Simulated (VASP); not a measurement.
# MnGa4: cell size against the level of theory

Aim: relax MnGa4 with several functionals and dispersion schemes, and compare the cells. The levels: LDA, PBEsol, r2SCAN, r2SCAN + rVV10, AM05, PBEsol + D3(BJ) and vdW-DF-cx. The start is a computed cell from the Materials Project.

Calculated with VASP 6.6.1; LDA, spin-polarised from a ferromagnetic start (one magnetic atom a cell); plane waves and PAW (Mn_pv, Ga_d), in the first sound run; inputs show where later runs differ.

## (1) The starting structure

It takes space group Im-3m (No. 229, cubic). Conventional cell: a = 5.544 Å, b = 5.544 Å, c = 5.544 Å, α = 90.00°, β = 90.00°, γ = 90.00°. Nearest to Mn lie 8 Ga at 2.40 Å. Ga has 2 Mn at 2.40 Å nearest. Farther neighbours are not listed.

As a file:

```cif
data_structure
_symmetry_space_group_name_H-M 'Im-3m'
_symmetry_Int_Tables_number 229
_cell_length_a 5.5437
_cell_length_b 5.5437
_cell_length_c 5.5437
_cell_angle_alpha 90.000
_cell_angle_beta 90.000
_cell_angle_gamma 90.000
_cell_volume 170.38
loop_
_atom_site_label
_atom_site_type_symbol
_atom_site_symmetry_multiplicity
_atom_site_Wyckoff_symbol
_atom_site_fract_x
_atom_site_fract_y
_atom_site_fract_z
_atom_site_occupancy
Mn1 Mn 2 a 0.00000 0.00000 0.00000 1
Ga1 Ga 8 c 0.25000 0.25000 0.75000 1
```

## (2) Magnetic order: ferromagnetic

The properties of a magnet depend on its order, so a few collinear patterns are compared first on the cell as listed, beginning with all moments parallel. LDA, the lowest rung, knows the local density alone.

The input, INCAR:

```
SYSTEM = MnGa4
PREC = Accurate
ENCUT = 400
EDIFF = 1E-06
NELM = 100
ISMEAR = -1
SIGMA = 0.05
LREAL = .FALSE.
ALGO = Normal
GGA = CA
NBANDS = 45
ISPIN = 2
MAGMOM = 4 0 0 0 0
LASPH = .TRUE.
LMAXMIX = 4
LORBIT = 11
LWAVE = .FALSE.
LCHARG = .FALSE.
KPAR = 8
ISIF = 2
```

The input, POSCAR:

```
MnGa4
1.0
   -2.7718643900      2.7718643900      2.7718643900
    2.7718643900     -2.7718643900      2.7718643900
    2.7718643900      2.7718643900     -2.7718643900
Mn Ga
1 4
Direct
    0.0000000000      0.0000000000      0.0000000000
    0.0000000000      0.0000000000      0.5000000000
    0.0000000000      0.5000000000      0.0000000000
    0.5000000000      0.0000000000      0.0000000000
    0.5000000000      0.5000000000      0.5000000000
```

The input, KPOINTS:

```
Automatic mesh
0
Gamma
6 6 6
0 0 0
```

The projector-augmented-wave data sets are Mn_pv and Ga_d (PBE family, release 64).

Command:

```console
$ mpirun -np 8 vasp_std
```

The log of the run:

```text
[banner, memory and clock lines left out]
running    8 mpi-ranks, on    1 nodes
 distrk:  each k-point on    1 cores,    8 groups
 distr:  one band on    1 cores,    1 groups

 POSCAR found type information on POSCAR MnGa
 POSCAR found :  2 types and       5 ions
|                                                                             |
|           W    W    AA    RRRRR   N    N  II  N    N   GGGG   !!!           |
|           W    W   A  A   R    R  NN   N  II  NN   N  G    G  !!!           |
|           W    W  A    A  R    R  N N  N  II  N N  N  G       !!!           |
|           W WW W  AAAAAA  RRRRR   N  N N  II  N  N N  G  GGG   !            |
|           WW  WW  A    A  R   R   N   NN  II  N   NN  G    G                |
|           W    W  A    A  R    R  N    N  II  N    N   GGGG   !!!           |
|                                                                             |
|     For optimal performance we recommend to set                             |
|       NCORE = 2 up to number-of-cores-per-socket                            |
|     NCORE specifies how many cores store one orbital (NPAR=cpu/NCORE).      |
|     This setting can greatly improve the performance of VASP for DFT.       |
|     The default, NCORE=1 might be grossly inefficient on modern             |
|     multi-core architectures or massively parallel machines. Do your        |
|     Unfortunately you need to use the default for GW and RPA                |
|     calculations (for HF NCORE is supported but not extensively tested      |
|     yet).                                                                   |
|                                                                             |

|                                                                             |
|               ----> ADVICE to this user running VASP <----                  |
|                                                                             |
|     You enforced a specific xc type in the INCAR file but a different       |
|     [... a line on the potential file left out ...]
|     I HOPE YOU KNOW WHAT YOU ARE DOING!                                     |
|                                                                             |

 LDA part: xc-table for (Slater(with rela. corr.)+CA(PZ))
 , standard interpolation
 POSCAR, INCAR and KPOINTS ok, starting setup
 FFT: planning ... GRIDC
 FFT: planning ... GRID_SOFT
 FFT: planning ... GRID
 WAVECAR not read
 entering main loop
       N       E                     dE             d eps       ncg     rms          rms(c)
DAV:   1     0.533091350431E+03    0.53309E+03   -0.26327E+04  3234   0.229E+03
DAV:   2     0.514524456320E+02   -0.48164E+03   -0.45586E+03  2912   0.552E+02
DAV:   3    -0.231566377288E+02   -0.74609E+02   -0.72572E+02  3223   0.169E+02
DAV:   4    -0.260769077133E+02   -0.29203E+01   -0.29051E+01  3474   0.377E+01
DAV:   5    -0.261465943985E+02   -0.69687E-01   -0.69663E-01  3747   0.548E+00    0.207E+01
DAV:   6    -0.300040861348E+02   -0.38575E+01   -0.11754E+01  3094   0.278E+01    0.225E+01
DAV:   7    -0.260143695356E+02    0.39897E+01   -0.87331E+00  3126   0.262E+01    0.730E+00
DAV:   8    -0.257132897686E+02    0.30108E+00   -0.10833E+00  3023   0.640E+00    0.332E+00
DAV:   9    -0.256909707991E+02    0.22319E-01   -0.10795E-01  3351   0.179E+00    0.911E-01
DAV:  10    -0.256806853576E+02    0.10285E-01   -0.32054E-02  3395   0.119E+00    0.508E-01
DAV:  11    -0.256812233275E+02   -0.53797E-03   -0.50231E-03  3157   0.555E-01    0.192E-01
DAV:  12    -0.256812100500E+02    0.13277E-04   -0.32690E-04  3764   0.111E-01    0.604E-02
DAV:  13    -0.256812091305E+02    0.91951E-06   -0.28490E-05  3793   0.367E-02    0.168E-02
DAV:  14    -0.256812092006E+02   -0.70102E-07   -0.31502E-06  2541   0.125E-02
   1 F= -.25681209E+02 E0= -.25672531E+02  d E =-.173570E-01  mag=     0.3320
```

Wall time 11 s (8 MPI ranks of AMD EPYC 7R43, shared host); peak memory 1.5 GiB; 80 s of CPU time.

Lines that name or quote the potential files are left out of all logs, and their timing lines are given in words.

Parts of OUTCAR (step 2):

```text
ion  position               nearest neighbor table
   1  0.000  0.000  0.000-   2 2.40   3 2.40   4 2.40   5 2.40   2 2.40   3 2.40   4 2.40   5 2.40

  LATTYP: Found a body centered cubic cell.
 ALAT       =     5.5437287800

 Subroutine GETGRP returns: Found 48 space group operations
 (whereof 48 operations were pure point group operations)

The static configuration has the point symmetry O_h .

 Found     16 irreducible k-points:

   k-points           NKPTS =     16   k-points in BZ     NKDIM =     16   number of bands    NBANDS=     45

   dimension x,y,z NGX =    32 NGY =   32 NGZ =   32
   dimension x,y,z NGXF=    64 NGYF=   64 NGZF=   64

   ENCUT  =  400.0 eV  29.40 Ry    5.42 a.u.   7.83  7.83  7.83*2*pi/ulx,y,z

   NELECT =      65.0000    total number of electrons

 k-points in reciprocal lattice and weights: Automatic mesh
   0.00000000  0.00000000  0.00000000       0.005
   0.16666667  0.00000000  0.00000000       0.056
   0.33333333  0.00000000  0.00000000       0.056
   0.50000000  0.00000000  0.00000000       0.028
   0.16666667  0.16666667  0.00000000       0.111
   0.33333333  0.16666667  0.00000000       0.222
   0.33333333  0.33333333  0.00000000       0.037
   0.16666667  0.16666667  0.16666667       0.037
   0.33333333  0.16666667  0.16666667       0.056
[...]
0.50000000  0.50000000  0.33333333       0.056
   0.50000000  0.50000000  0.50000000       0.005

 average (electrostatic) potential at core
       1 -68.1035       2 -63.9708       3 -63.9708       4 -63.9708       5 -63.9708

 E-fermi :   5.9893

 spin component 1
 k-point     1 :       0.0000    0.0000    0.0000
  band No.  band energies     occupation
    ...
     31       4.6630      1.00000
     32       4.6630      1.00000
     33       4.8134      1.00000
     34       4.8134      1.00000
     35       4.8134      1.00000
     36       7.3145      0.00000
     37       7.3145      0.00000
     38       7.3145      0.00000
     39       9.6532      0.00000
     40      10.3441      0.00000
    ...

 k-point     2 :       0.1667    0.0000    0.0000
  band No.  band energies     occupation
    ...
     31       4.1187      1.00000
     32       4.3079      1.00000
     33       5.3456      1.00000
     34       5.4986      0.99995
     35       5.6184      0.99940
     36       7.5810      0.00000
     37       7.8149      0.00000
     38       7.9694      0.00000
     39      10.5273      0.00000
     40      10.8589      0.00000
    ...

 k-point     3 :       0.3333    0.0000    0.0000
  band No.  band energies     occupation
    ...
     28       2.7716      1.00000
     29       3.7380      1.00000
     30       3.9300      1.00000
     31       4.0728      1.00000
     32       4.2389      1.00000
     33       6.1714      0.02548
     34       6.2310      0.00789
     35       6.2394      0.00667
     36       8.2182      0.00000
     37       8.9175      0.00000
    ...

 k-point     4 :       0.5000    0.0000    0.0000
  band No.  band energies     occupation
    ...
     28       2.5094      1.00000
     29       3.5932      1.00000
     30       3.8717      1.00000
     31       4.1248      1.00000
     32       4.2434      1.00000
     33       6.3549      0.00067
     34       6.3938      0.00031
     35       7.0440      0.00000
     36       8.4602      0.00000
     37       8.6550      0.00000
    ...

 k-point     5 :       0.1667    0.1667    0.0000
  band No.  band energies     occupation
    ...
     29       3.7163      1.00000
     30       3.9905      1.00000
     31       4.0011      1.00000
     32       4.4416      1.00000
     33       5.6960      0.99717
     34       6.2305      0.00796
     35       6.3523      0.00070
     36       7.8670      0.00000
     37       8.5340      0.00000
     38       8.8173      0.00000
    ...

 k-point     6 :       0.3333    0.1667    0.0000
  band No.  band energies     occupation
    ...
     28       3.1752      1.00000
     29       3.7650      1.00000
     30       3.9023      1.00000
     31       4.0504      1.00000
     32       4.3168      1.00000
     33       6.2325      0.00766
     34       6.6642      0.00000
     35       6.9990      0.00000
     36       7.8610      0.00000
     37       9.2448      0.00000
    ...

  Total       -3.0066693     -3.0066693     -3.0066693      0.0000000      0.0000000      0.0000000
  in kB      -56.5483991    -56.5483991    -56.5483991      0.0000000      0.0000000      0.0000000
  external PRESSURE =     -56.5483991 kB  Pullay stress =       0.0000000 kB

  energy-cutoff  :      400.00
  volume of cell :       85.19
      direct lattice vectors                 reciprocal lattice vectors
    -2.771864390  2.771864390  2.771864390     0.000000000  0.180384005  0.180384005
     2.771864390 -2.771864390  2.771864390     0.180384005  0.000000000  0.180384005
     2.771864390  2.771864390 -2.771864390     0.180384005  0.180384005  0.000000000

 POSITION                                       TOTAL-FORCE (eV/Angst)
 -----------------------------------------------------------------------------------
      0.00000      0.00000      0.00000        -0.000000      0.000000     -0.000000
      1.38593      1.38593     -1.38593         0.000000     -0.000000      0.000000
      1.38593     -1.38593      1.38593        -0.000000     -0.000000      0.000000
     -1.38593      1.38593      1.38593         0.000000     -0.000000     -0.000000
      1.38593      1.38593      1.38593        -0.000000      0.000000     -0.000000
 -----------------------------------------------------------------------------------
    total drift:                               -0.000000     -0.000000      0.000000

  FREE ENERGIE OF THE ION-ELECTRON SYSTEM (eV)
  ---------------------------------------------------
  free  energy   TOTEN  =       -25.6812092006 eV

  energy  without entropy=      -25.6638521978  energy(sigma->0) =      -25.67253070

 total charge
# of ion       s       p       d       tot
------------------------------------------
    1        0.336   6.362   5.352  12.050
    2        0.957   0.753   9.974  11.684
    3        0.957   0.753   9.974  11.684
    4        0.957   0.753   9.974  11.684
    5        0.957   0.753   9.974  11.684
--------------------------------------------------
tot          4.163   9.375  45.250  58.788

 magnetization (x)
# of ion       s       p       d       tot
------------------------------------------
    1        0.001  -0.000   0.374   0.374
    2       -0.004  -0.006  -0.001  -0.011
    3       -0.004  -0.006  -0.001  -0.011
    4       -0.004  -0.006  -0.001  -0.011
    5       -0.004  -0.006  -0.001  -0.011
--------------------------------------------------
tot         -0.015  -0.026   0.371   0.330

[... 6 further parts left out ...]
```

The k-mesh is coarse for a metal. The PAW data sets were made with PBE, though LDA sets exist; this is a small mismatch. At this level the cell is under a tension of 5.7 GPa, so at these settings it is away from equilibrium.

Numbers from this step:

```
SCF cycles                                        : 14
electrons                                         : 65
bands                                             : 45
irreducible k-points                              : 16
symmetry operations                               : 48
free energy (TOTEN)                               : -25.68 eV
energy at zero smearing                           : -25.67 eV
Fermi energy                                      : 5.989 eV
pressure                                          : -5.655 GPa
moment of the cell, from the last line of the log : 0.332 μB
metallic                                          : yes
```

Spin moment in the PAW sphere by atom:

| atom | spin moment in the PAW sphere (μB) |
| --- | --- |
| Mn1 | 0.374 |
| Ga2 | -0.011 |
| Ga3 | -0.011 |
| Ga4 | -0.011 |
| Ga5 | -0.011 |

The run ends ferromagnetic with a largest moment of 0.37 μB, and the mesh shows no gap.

[end of part 1 of 6]

[Lines on the potential files, build, host, timing and source positions are cut from VASP's logs without a mark.]

[Logs are printed without paths, hosts, clocks, repeated set-up lines and the standing remarks that a program may print on its own settings, such as how far it seeks lower states.]

[Hosts, paths, dates, database ids (printed as entryN), source tags and the programs' standing remarks are cut or masked in the printed files.]

[A measured line is paired with the nearest computed mode of its activity, which favours agreement.]

[In band tables of VASP the shares of atoms and orbitals are scaled to a sum of 1 inside the atoms' spheres.]
